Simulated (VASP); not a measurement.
Write the native input for VASP 6.6.1 that does the following.

| Item | Value |
| --- | --- |
| Task | relaxation of the atoms |
| Functional | r2SCAN |
| Potentials or basis | VASP PAW PBE potentials, release 64 (In_d, Pt) |
| Cutoff | 520 eV |
| k mesh | 8 × 8 × 8 |
| Occupations | fermi-dirac, width 0.1 eV |
| Spin | no spin polarisation |
| Dipole correction | no |
| Further INCAR settings | ALGO = Normal; EDIFF = 1e-06; IBRION = 2; EDIFFG = -0.01; NSW = 50 |

InPt3:

```
CELL_PARAMETERS angstrom
3.98863 0.00000 0.00000
0.00000 3.98863 0.00000
0.00000 0.00000 3.98863
ATOMIC_POSITIONS crystal
In 0.00000 0.00000 0.00000
Pt 0.50000 0.50000 0.00000
Pt 0.00000 0.50000 0.50000
Pt 0.50000 0.00000 0.50000
```

One way to write it, as run:

POSCAR

```
InPt3
1.0
    3.9886347700      0.0000000000      0.0000000000
    0.0000000000      3.9886347700      0.0000000000
    0.0000000000      0.0000000000      3.9886347700
In Pt
1 3
Direct
    0.0000000000      0.0000000000      0.0000000000
    0.5000000000      0.5000000000      0.0000000000
    0.0000000000      0.5000000000      0.5000000000
    0.5000000000      0.0000000000      0.5000000000
```

INCAR.step1

```
SYSTEM = InPt3
  PREC = Accurate
  ENCUT = 520
  ISMEAR = -1
  SIGMA = 0.1
  LREAL = .False.
  LASPH = .True.
  NELM = 60
  GGA = PE
  ALGO = Normal
  EDIFF = 1E-4
  LWAVE = .True.
  LCHARG = .False.
```

INCAR.step2

```
SYSTEM = InPt3
  PREC = Accurate
  ENCUT = 520
  EDIFF = 1E-6
  ISMEAR = -1
  SIGMA = 0.1
  LREAL = .False.
  LASPH = .True.
  NELM = 60
  ALGO = Normal
  ISIF = 2
  LWAVE = .False.
  LCHARG = .False.
  METAGGA = R2SCAN
  LMIXTAU = .True.
  IBRION = 2
  NSW = 50
  EDIFFG = -0.01
  ISTART = 1
```

KPOINTS

```
regular mesh
0
Gamma
  8 8 8
  0 0 0
```

Potentials or basis: VASP PAW PBE potentials, release 64 (In_d, Pt).

Command:

```bash
$ cat potpaw_PBE.64/In_d/POTCAR potpaw_PBE.64/Pt/POTCAR > POTCAR
$ cp INCAR.step1 INCAR
$ mpirun -np 1 vasp_std > vasp.out
$ cp INCAR.step2 INCAR
$ mpirun -np 1 vasp_std > vasp.out
```

Results of the run:

* Pressure after relaxing: 5.4 GPa
* Band gap on the k mesh: zero (an odd number of electrons rules out a gap without spin polarisation)

Caveat: the relaxation stopped at its first step, so nothing moved; the PAW data sets were made with another functional, which shifts forces and pressure a little; spin-orbit coupling is left out, which moves the levels of the heavy elements.

Wall time 2.2 min on 1 thread of Oxide Virtual Turin-like Processor, on a shared host, peak memory 0.17 GiB.
